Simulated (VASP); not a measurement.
Here is a VASP 6.6.1 calculation.

POSCAR

```
Ta2O5
1.0
    3.6656528721      0.0000000000      0.0000000000
    0.0000000000      3.8573466781      0.0000000000
    0.0000000000      0.0000000000      6.4561877307
Ta O
2 5
Direct
    0.5000000000      0.0486085425      0.5000000000
    0.0000000000      0.0486085425      0.0000000000
    0.5000000000      0.5000000000      0.5000000000
    0.0000000000      0.0000000000      0.6796671575
    0.0000000000      0.5000000000      0.0000000000
    0.5000000000      0.0000000000      0.0000000000
    0.0000000000      0.0000000000      0.3203328425
```

The input INCAR.step1:

```
SYSTEM = Ta2O5
PREC     = Accurate       ! precision mode
ENCUT    = 520            ! plane-wave cutoff, eV
ISMEAR   = 0              ! smearing method
SIGMA    = 0.05           ! smearing width, eV
LREAL    = .FALSE.        ! projectors in reciprocal space
LASPH    = .TRUE.         ! aspherical terms in the spheres
NELM     = 60             ! most SCF steps
NBANDS   = 35             ! bands
GGA      = PE             ! functional
ALGO     = Normal         ! electronic algorithm
EDIFF    = 1E-4           ! SCF threshold, eV
LWAVE    = .TRUE.         ! write WAVECAR
LCHARG   = .FALSE.        ! write CHGCAR
```

File INCAR.step2:

```
SYSTEM = Ta2O5
PREC     = Accurate       ! precision mode
ENCUT    = 520            ! plane-wave cutoff, eV
EDIFF    = 1E-6           ! SCF threshold, eV
ISMEAR   = 0              ! smearing method
SIGMA    = 0.05           ! smearing width, eV
LREAL    = .FALSE.        ! projectors in reciprocal space
LASPH    = .TRUE.         ! aspherical terms in the spheres
NELM     = 60             ! most SCF steps
ALGO     = Normal         ! electronic algorithm
ISIF     = 2              ! what is computed and relaxed
LWAVE    = .FALSE.        ! write WAVECAR
LCHARG   = .FALSE.        ! write CHGCAR
METAGGA  = R2SCAN         ! meta-GGA
LMIXTAU  = .TRUE.       
NBANDS   = 35             ! bands
ISTART   = 1
```

KPOINTS

```
regular mesh
0
G
  8 8 4
  0 0 0
```

Potentials or basis: VASP PAW PBE potentials, release 64 (Ta_pv, O).

Launch:

```sh
$ cat potpaw_PBE.64/Ta_pv/POTCAR potpaw_PBE.64/O/POTCAR > POTCAR
$ cp INCAR.step1 INCAR
$ mpirun -np 1 vasp_std > vasp.out
$ cp INCAR.step2 INCAR
$ mpirun -np 1 vasp_std > vasp.out
```

Q: What does it give for the pressure?

A: 7.3 GPa.

Q: What does it give for the largest force?

A: 3.198 eV/Å.

Q: Estimate the band gap on the k mesh.

A: 1.22 eV (least direct gap 1.31 eV).

Stress tensor (GPa, compression positive):
```
-1.40  0.00  0.00
 0.00 23.24  0.00
 0.00  0.00 -0.01
```

Caveat: the cell differs from its parent crystal (all Ta atoms moved +0.188 Å, as atom 1 along Cartesian [0 1 0]); the stress differs along the axes, from -1 to 23 GPa; the PAW data sets were made with another functional, which shifts forces and pressure a little; spin-orbit coupling is left out, which moves the levels of the heavy elements. A k mesh can miss the band edges.

Timing: the r2SCAN single point behind this (7 atoms in its input) took 20 min of wall time on one MPI rank of Intel Xeon 8259CL. The host was shared with other jobs.
